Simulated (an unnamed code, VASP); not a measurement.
**HfO2: VASP beside the unnamed code**

One calculation is typed for both programs; each brings its own data sets. How far apart do they land? Of the first pair: The structure shown is the end of the unnamed-code relaxation below.

Method: plane waves, with VASP 6.6.1 beside it; LDA, in the unnamed code.

### Step 1. Set-up

The structure is trigonal, space group R-3m (No. 166). The conventional cell has a = 3.466 Å, b = 3.466 Å, c = 8.882 Å, α = 90.00°, β = 90.00°, γ = 120.00°. O has 4 Hf at 2.14 to 2.20 Å nearest. Hf has 8 O at 2.14 to 2.20 Å nearest. Farther neighbours and most contacts between anions are not listed.

Structure file:

```cif
data_structure
_symmetry_space_group_name_H-M 'R-3m:H'
_symmetry_Int_Tables_number 166
_cell_length_a 3.4660
_cell_length_b 3.4660
_cell_length_c 8.8821
_cell_angle_alpha 90.000
_cell_angle_beta 90.000
_cell_angle_gamma 120.000
_cell_volume 92.41
loop_
_atom_site_label
_atom_site_type_symbol
_atom_site_symmetry_multiplicity
_atom_site_Wyckoff_symbol
_atom_site_fract_x
_atom_site_fract_y
_atom_site_fract_z
_atom_site_occupancy
O1 O 6 c 0.33333 0.66667 0.91438 1
Hf1 Hf 3 a 0.00000 0.00000 0.00000 1
```

### Step 2. The unnamed code: relaxation, LDA

The unnamed code runs on its PAW soft_1 files.

This run makes the geometry at which the two programs are then compared.

The input, input.yaml:

```yaml
crystal:
  lattice:
    - [0.0539678594, 2.5048167842, 2.5048167842]
    - [2.5048167842, 0.0539678594, 2.5048167842]
    - [2.5048167842, 2.5048167842, 0.0539678594]
  atoms:
    - { symbol: O, position: [0.2488131522, 0.2488131522, 0.2488131522] }
    - { symbol: O, position: [0.7511868478, 0.7511868478, 0.7511868478] }
    - { symbol: Hf, position: [0.0, 0.0, 0.0] }
  conventional_axes: [[-1, 1, 0], [0, -1, 1], [1, 1, 1]]
kpoints:
  mp_grid: { grid: [8, 8, 8] }
hamiltonian:
  xc: lda
  pseudopotentials: { kind: paw, paw: { folder: soft_1 }, xc_functional: pbe }
scf:
  occupations: { method: fixed }
output:
  forces: true
  stress: true
  eigenvalues: true
relax:
  adjacent_minimum: "off"
  f_tol: 0.001
  max_steps: 60
  cell: { stress_tol: 0.01, fix: [a, b, gamma] }
```

Command:

```sh
dft run input.yaml --threads 8 --pin off --max-ram 20480MiB --backend cpu --events-out ev --progress --plain --runs-dir out
```

Numbers of over 12 decimals in the logs are rounded to 6 here.

What it wrote:

```text
Engine: dft, aarch64-unknown-linux-gnu
Pseudopotentials: kind: paw
Pseudopotential: O, paw, valence charge 6, recommended cutoff 420 eV (normal), soft_1/O.paw
Pseudopotential: Hf, paw, valence charge 26, recommended cutoff 420 eV (normal), soft_1/Hf.paw
Functional definition: SPW92
  exchange = slater_x
  correlation = pw_c
Crystal: 3 atoms, lattice volume = 30.415 Å³
Basis set: ecut = 420 eV, 579 PW (Γ)
Bands: 23, of which v1, the nominal top of the filled ones, is band 19 counted from 1 (18 counted from 0)
Symmetry: 12 space group operations
Space group: R-3m (ITA 166), of the structure as read, at distance tolerance 3.1e-5 Å
k-points: 65 of 512
Non-local potential: O, projectors of the file, l = 0: 2, l = 1: 2, l = 2: 1
Non-local potential: Hf, projectors of the file, l = 0: 3, l = 1: 2, l = 2: 2, l = 3: 3
PAW form: soft (Blöchl's): semilocal exchange-correlation on the pseudo side does not see the compensation charge
PAW frozen core: O, regenerated for the run's functional, and the local potential with it (the file was generated under x = pbe(κ = 0.804, μ = 0.219515), c = pbe(β = 0.066725))
PAW frozen core: Hf, regenerated for the run's functional, and the local potential with it (the file was generated under x = pbe(κ = 0.804, μ = 0.219515), c = pbe(β = 0.066725))
PAW one-centre angular grid: O, 110 points (default); XC on 64 Gauss nodes
PAW one-centre angular grid: Hf, 590 points (default); XC on 64 Gauss nodes
Initial density: superposition of atomic densities (chi_scale 0.1, normalization cell, long waves kept (reshape's long-wave potential 0.00 eV rms))
Initial wavefunctions: pseudopotential atomic-orbital guess
Functional: x = slater, c = lda
SCF iter   1: F=—  HF=-16594.293504 eV  |F-HF|=—  |Δ(HF+E_count)|=         —  Δρ=9.11e-2  dr2=1.96e0  ethr=3.10e-3  ⟨swp⟩=4.1  Hψ=4975  notcnv=0  defer=126
preconditioner: auto → none  [insulator: Δε(μ)=3.210 eV  Ē_g=19.569 eV  n_scr=14 (ndim 8)  ℏωp=40.4 eV  f_vac=0.000  ε∞_Penn≈5.3]
SCF iter   2: F=—  HF=-16593.677595 eV  |F-HF|=—  |Δ(HF+E_count)|=   6.16e-1  Δρ=3.48e-2  dr2=2.98e-1  ethr=3.10e-3  ⟨swp⟩=2.2  Hψ=3500  notcnv=0  defer=119
SCF iter   3: F=—  HF=-16593.608403 eV  |F-HF|=—  |Δ(HF+E_count)|=   6.92e-2  Δρ=2.55e-2  dr2=1.11e-1  ethr=7.85e-4  ⟨swp⟩=2.0  Hψ=2601  notcnv=0  defer=130
SCF iter   4: F=—  HF=-16593.584071 eV  |F-HF|=—  |Δ(HF+E_count)|=   2.43e-2  Δρ=5.53e-3  dr2=4.56e-3  ethr=2.92e-4  ⟨swp⟩=2.4  Hψ=2924  notcnv=0  defer=130
SCF iter   5: F=—  HF=-16593.586196 eV  |F-HF|=—  |Δ(HF+E_count)|=   2.12e-3  Δρ=2.66e-3  dr2=7.00e-4  ethr=1.20e-5  ⟨swp⟩=2.0  Hψ=3075  notcnv=0  defer=130
SCF iter   6: F=—  HF=-16593.586524 eV  |F-HF|=—  |Δ(HF+E_count)|=   3.29e-4  Δρ=2.24e-4  dr2=4.68e-6  ethr=1.84e-6  ⟨swp⟩=2.0  Hψ=2465  notcnv=0  defer=129
SCF iter   7: F=—  HF=-16593.586525 eV  |F-HF|=—  |Δ(HF+E_count)|=   1.24e-6  Δρ=1.68e-5  dr2=5.58e-8  ethr=2.63e-10  ⟨swp⟩=7.1  Hψ=9628  notcnv=0
SCF iter   8: F=-16593.586525 eV  HF=-16593.586525 eV  |F-HF|=1.36e-9  |Δ(HF+E_count)|=   2.83e-8  Δρ=3.27e-6  dr2=1.37e-9  ethr=1.47e-10  ⟨swp⟩=4.9  Hψ=6199  notcnv=0
SCF 1 converged in 8 iterations: F = -16593.586525 eV  dr2 = 1.37e-9
  greatest PAW one-centre occupation: 0.999 electrons in one spin orbital (limit 2), on the Hf atom at site 2 (counted from 0), in its partial waves of l = 3
relax step   1: F+E_penalty+E_count = -16593.58652533 eV  Δ(F+E_penalty+E_count) = +0.000e0 eV  max|allowed force component| = 6.999e-2 eV/Å  Δτ_max = 0.0000 Å  P = +8.586 GPa  Ω = 30.415 Å³  fix = [a, b, gamma]  reactions: a +10.611, b +10.611 GPa  (8 SCF iters, dr2 threshold 1.00e-7 eV, accepted)
[...]
relax step   6: F+E_penalty+E_count = -16593.59318045 eV  Δ(F+E_penalty+E_count) = -2.228e-3 eV  max|allowed force component| = 4.521e-4 eV/Å  Δτ_max = 0.0000 Å  P = +4.860 GPa  Ω = 30.785 Å³  fix = [a, b, gamma]  reactions: a +7.180, b +7.180 GPa  stress off target by 2.20e-1 GPa on what of the cell is left free  SCF on the basis re-selected at this cell (its energy is not comparable with the rows above)  (7 SCF iters)
[...]
relax step   7: F+E_penalty+E_count = -16593.59310566 eV  Δ(F+E_penalty+E_count) = +7.478e-5 eV  max|allowed force component| = 2.212e-6 eV/Å  Δτ_max = 0.0002 Å  P = +4.700 GPa  Ω = 30.802 Å³  energy of the carried Pulay correction = -8.686e-5 eV  fix = [a, b, gamma]  reactions: a +7.045, b +7.045 GPa  (4 SCF iters, dr2 threshold 1.21e-7 eV, accepted)
[...]
relax step   8: F+E_penalty+E_count = -16593.59310126 eV  Δ(F+E_penalty+E_count) = +4.397e-6 eV  max|allowed force component| = 1.559e-6 eV/Å  Δτ_max = 0.0000 Å  P = +4.692 GPa  Ω = 30.803 Å³  energy of the carried Pulay correction = -9.129e-5 eV  fix = [a, b, gamma]  reactions: a +7.038, b +7.038 GPa  (4 SCF iters, dr2 threshold 2.67e-10 eV, accepted)
[...]
relax step   9: F+E_penalty+E_count = -16593.59318050 eV  Δ(F+E_penalty+E_count) = -7.923e-5 eV  max|allowed force component| = 2.005e-5 eV/Å  Δτ_max = 0.0000 Å  P = +4.695 GPa  Ω = 30.803 Å³  fix = [a, b, gamma]  reactions: a +7.039, b +7.039 GPa  stress off target by 6.33e-3 GPa on what of the cell is left free  SCF on the basis re-selected at this cell (its energy is not comparable with the rows above)  (5 SCF iters)
basis re-selected at this cell: Δ(F+E_penalty+E_count) = -7.923e-5 eV, ΔP = +0.002 GPa vs the last step (what re-selecting the basis moved, of the pressure what is left beyond the Pulay correction that the steps carried, after the strain that the cell walked since its last selection, with what the two solves' SCF thresholds leave and, on support functions, any second-order correction that the steps lacked; it is no m [...]
SCF converged after 5 iterations
Free energy (F): -16593.593180 eV
Harris-Foulkes:  -16593.593180 eV  (|F-HF|=7.28e-12)
Internal energy: -16593.593180 eV  (E = F + TS)
E sigma→0 (E₀):  -16593.593180 eV
Fermi energy:    15.525292 eV
--- Per-component energies (eV) ---
  E_band       = 37.227068
  E_kinetic    = 745.471452
  E_local      = -6827.937200  (includes V_loc(G=0)·N_el)
  E_nonlocal   = 187.744196
  E_hartree    = 3265.481417
  E_xc         = -406.319871
  E_vxc        = -437.578190  (∫ρ·V_xc dr)
  E_paw        = -7761.764405  (= ΣΔE_a)
  E_vpaw       = -161.437723  (= ΣTr[D̂ρ^β])
  E_aug_tail   = 0.001692  (compensation charges beyond the density's cutoff)
  E_ewald      = -5798.921393
  E_core_change = 2.650931  (= ΣΔE_core)
  E_smearing   = -0.000000  (= −TS)
  E_closure    = -0.000000  (closes the sum)
  Σ components = -16593.593180   (vs F -16593.593180, Δ=0.00e0)
--- Forces (eV/Å), atoms counted from 1 ---
  atom   1  O     -0.00002005    -0.00002005    -0.00002005
  atom   2  O      0.00002005     0.00002005     0.00002005
  atom   3  Hf     0.00000000    -0.00000000     0.00000000
  max |Σ_I F_I| component: 4.21e-30 eV/Å
--- Stress (GPa, compression-positive) ---
        4.694648      -2.344157      -2.344157
       -2.344157       4.694648      -2.344157
       -2.344157      -2.344157       4.694648
  P = ⅓ Tr σ = 4.6946 GPa (46.946 kbar)
--- Band table (eV; the first three rows and the last of 65) ---
  k-point 0: bands = [... 15 lower, 9.7728, 14.8428, 14.8428, 14.9443, 19.3299, 19.3299, 21.5786, 26.3683]
  k-point 1: bands = [... 15 lower, 10.2625, 14.3671, 14.5285, 14.5885, 19.6482, 19.7040, 22.1833, 25.8718]
  k-point 2: bands = [... 15 lower, 11.3737, 13.4159, 13.9566, 14.0104, 20.0800, 20.2862, 22.7476, 25.3738]
  k-point 64: bands = [... 15 lower, 12.3703, 12.6433, 13.5920, 13.5920, 20.0553, 20.0553, 22.4425, 24.4032]
--- Relaxed structure (7 steps of the walk, 7 accepted, 2 SCFs on fresh bases) ---
  F+E_penalty+E_count = -16593.59318050 eV   max|allowed force component| = 2.005e-5 eV/Å   (the final SCF, on the basis selected at the relaxed cell)
  cell:  # Å, volume = 30.8027 Å³
    - [0.075464, 2.526313, 2.526313]
    - [2.526313, 0.075464, 2.526313]
    - [2.526313, 2.526313, 0.075464]
  atoms:
    - { symbol: O, position: [0.247714, 0.247714, 0.247714] }
    - { symbol: O, position: [0.752286, 0.752286, 0.752286] }
    - { symbol: Hf, position: [0, 0, 0] }
```

Elapsed: 7.2 s, on 8 threads of Arm Neoverse N1, shared host; peak memory 0.38 GiB.

The column dr2 measures how far the density is from self-consistency, as an energy; F and HF (Harris–Foulkes) agree once it is small.

### Step 3. VASP: single point, LDA

The same cell, functional (in two slightly different forms) and mesh now go to VASP, with its own data sets.

Lines of VASP's logs that name or quote its potential files are left out.

The input, INCAR:

```
SYSTEM = HfO2
PREC = Accurate
ENCUT = 600
EDIFF = 1E-06
NELM = 120
ISMEAR = 0
SIGMA = 0.01
LREAL = .FALSE.
ALGO = Normal
GGA = PW92
NBANDS = 17
LASPH = .TRUE.
LORBIT = 11
LWAVE = .FALSE.
LCHARG = .FALSE.
ISIF = 2
GGA_COMPAT = .FALSE.
EFERMI = MIDGAP
KPAR = 2
```

The input, POSCAR:

```
HfO2
1.0
    0.0754636426      2.5263125674      2.5263125674
    2.5263125674      0.0754636426      2.5263125674
    2.5263125674      2.5263125674      0.0754636426
O Hf
2 1
Direct
    0.2477143910      0.2477143910      0.2477143910
    0.7522856090      0.7522856090      0.7522856090
    0.0000000000      0.0000000000      0.0000000000
```

The input, KPOINTS:

```
Automatic mesh
0
Gamma
8 8 8
0 0 0
```

Potentials, in the order of the species: O and Hf_pv (LDA family, release 64).

Command:

```sh
mpirun -np 2 vasp_std
```

What it wrote:

```text
[banner, memory and clock lines left out]
running    2 mpi-ranks, on    1 nodes
 distrk:  each k-point on    1 cores,    2 groups
 distr:  one band on    1 cores,    1 groups

 POSCAR found type information on POSCAR O Hf
 POSCAR found :  2 types and       3 ions
|                                                                             |
|               ----> ADVICE to this user running VASP <----                  |
|                                                                             |
|     You enforced a specific xc type in the INCAR file but a different       |
|     [... a line on the potential file left out ...]
|     I HOPE YOU KNOW WHAT YOU ARE DOING!                                     |
|                                                                             |

 LDA part: xc-table for (Slater(with rela. corr.)+PW92), standard interpolation
 POSCAR, INCAR and KPOINTS ok, starting setup
 FFT: planning ... GRIDC
 FFT: planning ... GRID_SOFT
 FFT: planning ... GRID
 WAVECAR not read
 entering main loop
       N       E                     dE             d eps       ncg     rms          rms(c)
DAV:   1     0.991691063940E+02    0.99169E+02   -0.14007E+04  2218   0.144E+03
DAV:   2    -0.347206190973E+02   -0.13389E+03   -0.12990E+03  2902   0.316E+02
DAV:   3    -0.386337509048E+02   -0.39131E+01   -0.39031E+01  2556   0.489E+01
DAV:   4    -0.386555087894E+02   -0.21758E-01   -0.21753E-01  2922   0.400E+00
DAV:   5    -0.386556479885E+02   -0.13920E-03   -0.13919E-03  2584   0.292E-01    0.560E+01
DAV:   6    -0.332768283705E+02    0.53788E+01   -0.22052E+01  2264   0.342E+01    0.471E+01
DAV:   7    -0.331306603294E+02    0.14617E+00   -0.69453E-01  2560   0.721E+00    0.306E+01
DAV:   8    -0.330844774796E+02    0.46183E-01   -0.19306E-01  2283   0.417E+00    0.778E+00
DAV:   9    -0.330708641729E+02    0.13613E-01   -0.38251E-02  2363   0.171E+00    0.246E+00
DAV:  10    -0.330705380612E+02    0.32611E-03   -0.21512E-03  2802   0.363E-01    0.676E-02
DAV:  11    -0.330705319003E+02    0.61610E-05   -0.12092E-04  2689   0.905E-02    0.512E-02
DAV:  12    -0.330705326065E+02   -0.70617E-06   -0.56407E-06  2793   0.189E-02
   1 F= -.33070533E+02 E0= -.33070533E+02  d E =0.000000E+00
```

From OUTCAR (step 3):

```text
ion  position               nearest neighbor table
   1  0.248  0.248  0.248-   3 2.14   3 2.14   3 2.14   3 2.20
   2  0.752  0.752  0.752-   3 2.14   3 2.14   3 2.14   3 2.20
   3  0.000  0.000  0.000-   2 2.14   2 2.14   2 2.14   1 2.14   1 2.14   1 2.14   2 2.20   1 2.20

  LATTYP: Found a trigonal (rhomboedric) cell.
 ALAT       =     3.5735423795
 COS(alpha) =     0.5296347719

 Subroutine GETGRP returns: Found 12 space group operations
 (whereof 12 operations were pure point group operations)

The static configuration has the point symmetry D_3d.

 Found     65 irreducible k-points:

   k-points           NKPTS =     65   k-points in BZ     NKDIM =     65   number of bands    NBANDS=     17

   dimension x,y,z NGX =    30 NGY =   30 NGZ =   30
   dimension x,y,z NGXF=    60 NGYF=   60 NGZF=   60

   ENCUT  =  600.0 eV  44.10 Ry    6.64 a.u.   7.14  7.14  7.14*2*pi/ulx,y,z

   NELECT =      22.0000    total number of electrons

 k-points in reciprocal lattice and weights: Automatic mesh
   0.00000000  0.00000000  0.00000000       0.002
   0.12500000  0.00000000 -0.00000000       0.012
   0.25000000  0.00000000 -0.00000000       0.012
   0.37500000  0.00000000  0.00000000       0.012
   0.50000000  0.00000000 -0.00000000       0.006
   0.12500000  0.12500000 -0.00000000       0.012
   0.25000000  0.12500000 -0.00000000       0.023
   0.37500000  0.12500000  0.00000000       0.023
   0.50000000  0.12500000 -0.00000000       0.023
[...]
-0.37500000  0.50000000  0.37500000       0.012
   0.50000000  0.50000000  0.50000000       0.002

 average (electrostatic) potential at core
       1 -70.2164       2 -70.2164       3 -36.9036

 E-fermi :   6.4214

 k-point     1 :       0.0000    0.0000    0.0000
  band No.  band energies     occupation
    ...
      7      -1.1435      2.00000
      8      -1.1435      2.00000
      9       3.8720      2.00000
     10       3.8720      2.00000
     11       3.9815      2.00000
     12       8.3653      0.00000
     13       8.3653      0.00000
     14      10.7004      0.00000
     15      15.4137      0.00000
     16      15.6966      0.00000
    ...

 k-point     2 :       0.1250    0.0000   -0.0000
  band No.  band energies     occupation
    ...
      7      -0.9829      2.00000
      8      -0.6777      2.00000
      9       3.4030      2.00000
     10       3.5625      2.00000
     11       3.6289      2.00000
     12       8.6869      0.00000
     13       8.7415      0.00000
     14      11.3035      0.00000
     15      14.9176      0.00000
     16      15.1072      0.00000
    ...

 k-point     3 :       0.2500    0.0000   -0.0000
  band No.  band energies     occupation
    ...
      7      -0.6037      2.00000
      8       0.4051      2.00000
      9       2.4731      2.00000
     10       3.0020      2.00000
     11       3.0521      2.00000
     12       9.1245      0.00000
     13       9.3285      0.00000
     14      11.8360      0.00000
     15      14.4441      0.00000
     16      14.5522      0.00000
    ...

  Total        0.1274688      0.1274688      0.1274688     -0.4469934     -0.4469934     -0.4469934
  in kB        6.6301881      6.6301881      6.6301881    -23.2500075    -23.2500075    -23.2500075
  external PRESSURE =       6.6301881 kB  Pullay stress =       0.0000000 kB

  energy-cutoff  :      600.00
  volume of cell :       30.80
      direct lattice vectors                 reciprocal lattice vectors
     0.075463643  2.526312567  2.526312567    -0.207013116  0.201008770  0.201008770
     2.526312567  0.075463643  2.526312567     0.201008770 -0.207013116  0.201008770
     2.526312567  2.526312567  0.075463643     0.201008770  0.201008770 -0.207013116

 POSITION                                       TOTAL-FORCE (eV/Angst)
 -----------------------------------------------------------------------------------
      1.27030      1.27030      1.27030         0.015721      0.015721      0.015721
      3.85779      3.85779      3.85779        -0.015721     -0.015721     -0.015721
      0.00000      0.00000      0.00000        -0.000000     -0.000000     -0.000000
 -----------------------------------------------------------------------------------
    total drift:                                0.000000      0.000000      0.000000

  FREE ENERGIE OF THE ION-ELECTRON SYSTEM (eV)
  ---------------------------------------------------
  free  energy   TOTEN  =       -33.0705326065 eV

  energy  without entropy=      -33.0705326065  energy(sigma->0) =      -33.07053261

 total charge
# of ion       s       p       d       tot
------------------------------------------
    1        1.550   3.566   0.000   5.116
    2        1.550   3.566   0.000   5.116
    3        0.313   6.660   1.492   8.464
--------------------------------------------------
tot          3.412  13.792   1.492  18.697

[... 3 further parts left out ...]
```

Harder data sets than Hf_pv exist (the GW ones), and pressures, volumes and forces can shift noticeably with them.

### Step 4. Side by side

Known differences besides the potentials themselves: fixed occupations in the unnamed code, narrow Gaussian smearing in VASP; the data sets hold 38 valence electrons in the unnamed code (on its PAW soft_1 files) and 22 in VASP; the cutoff is 420 eV in the unnamed code and 600 eV in VASP; VASP's log shows a relativistic correction to its local exchange, the unnamed code's none; the unnamed code's pressure holds a Pulay correction, VASP's none. Total energies have different zeros and are not compared.

The two programs side by side:

| quantity | unnamed code | VASP | difference |
| --- | --- | --- | --- |
| pressure (GPa) | 4.69 | 0.66 | +4.03 |
| gap on the k mesh (eV) | 3.710 | 3.758 | -0.048 |

The largest component of a force difference here is 16 meV/Å. A gap on the mesh is an upper bound, since the band edges may lie between its points; neither run holds spin-orbit coupling, which can move the band edges of a compound of Hf.

### Step 5. Other set-ups

Further runs change the set-up of one program: the unnamed code's method, potentials or start, or VASP's data sets, cutoff or form of LDA. The table gives the unnamed code less VASP for each quantity, since a change that brings one quantity closer may part another.

| run | r.m.s. force difference (meV/Å) | pressure (GPa) | gap on the k mesh (eV) |
| --- | --- | --- | --- |
| as above | 13 | 4.0 | -0.048 |
| VASP with the data sets O and Hf_sv | 5.1 | 2.7 | -0.058 |

### Step 6. The unnamed code: zone-centre phonons, LDA, pair 2

Second derivatives magnify differences that forces hide, and they need a tight electronic threshold. The cell compared in this pair holds 31.28 Å³, against 30.80 Å³ for the pair before.

The cell is taken from a series of runs on this material, whose earlier steps may have relaxed, scaled, displaced or heated it; both programs get it as it stands.

input.yaml, the sections that differ from step 2:

```yaml
crystal:
  lattice:
    - [0.0, 2.5008662498, 2.5008662498]
    - [2.5008662498, 0.0, 2.5008662498]
    - [2.5008662498, 2.5008662498, 0.0]
  atoms:
    - { symbol: O, position: [0.25, 0.25, 0.25] }
    - { symbol: O, position: [0.75, 0.75, 0.75] }
    - { symbol: Hf, position: [0.0, 0.0, 0.0] }
output:
  eigenvalues: true
phonons:
  method: dfpt
  dielectric: true
  rigid_motions: translations
# kpoints, hamiltonian, scf: as in step 2
# relax: removed
```

Command:

```sh
dft run input.yaml --threads 8 --pin off --max-ram 20480MiB --backend cpu --events-out ev --progress --plain --runs-dir out
```

What it wrote:

```text
[...]
Crystal: 3 atoms, lattice volume = 31.282 Å³
Basis set: ecut = 420 eV, 609 PW (Γ), exchange–correlation on 48×48×48 points (8 copies of the dense FFT grid, shifted against one another)
Bands: 23, of which v1, the nominal top of the filled ones, is band 19 counted from 1 (18 counted from 0)
Symmetry: 48 space group operations
k-points: 95 of 512 (irreducible under 4 space group operations, time reversal used)
[...]
optical modes at Γ + LO–TO along q̂ = [1.0000, 0.0000, 0.0000]:
      ω (cm⁻¹)  modes    IR ((D/Å)²/amu)
[...]
optical modes at Γ + LO–TO along q̂ = [0.0000, 1.0000, 0.0000]:
      ω (cm⁻¹)  modes    IR ((D/Å)²/amu)
[...]
630.38      1            26.5647
  optical modes at Γ + LO–TO along q̂ = [0.0000, 0.0000, 1.0000]:
      ω (cm⁻¹)  modes    IR ((D/Å)²/amu)
        248.35      2            53.1294
        596.47      3             0.0000
        630.38      1            26.5647
[key lines of the parts left out:]
SCF converged after 9 iterations
Free energy (F): -16593.620059 eV
Fermi energy:    15.224507 eV
```

Wall time 11 s (8 threads of Arm Neoverse N1, shared host); peak memory 0.58 GiB.

[end of part 1 of 2]

[Lines on the potential files, build, host, timing and source positions are cut from VASP's logs without a mark.]

[Logs are printed without paths, hosts, clocks, repeated set-up lines and the standing remarks that a program may print on its own settings, such as how far it seeks lower states.]

[Hosts, paths, dates, database ids (printed as entryN), source tags and the programs' standing remarks are cut or masked in the printed files.]

[VASP runs that did not converge can be left out without a line of their own.]
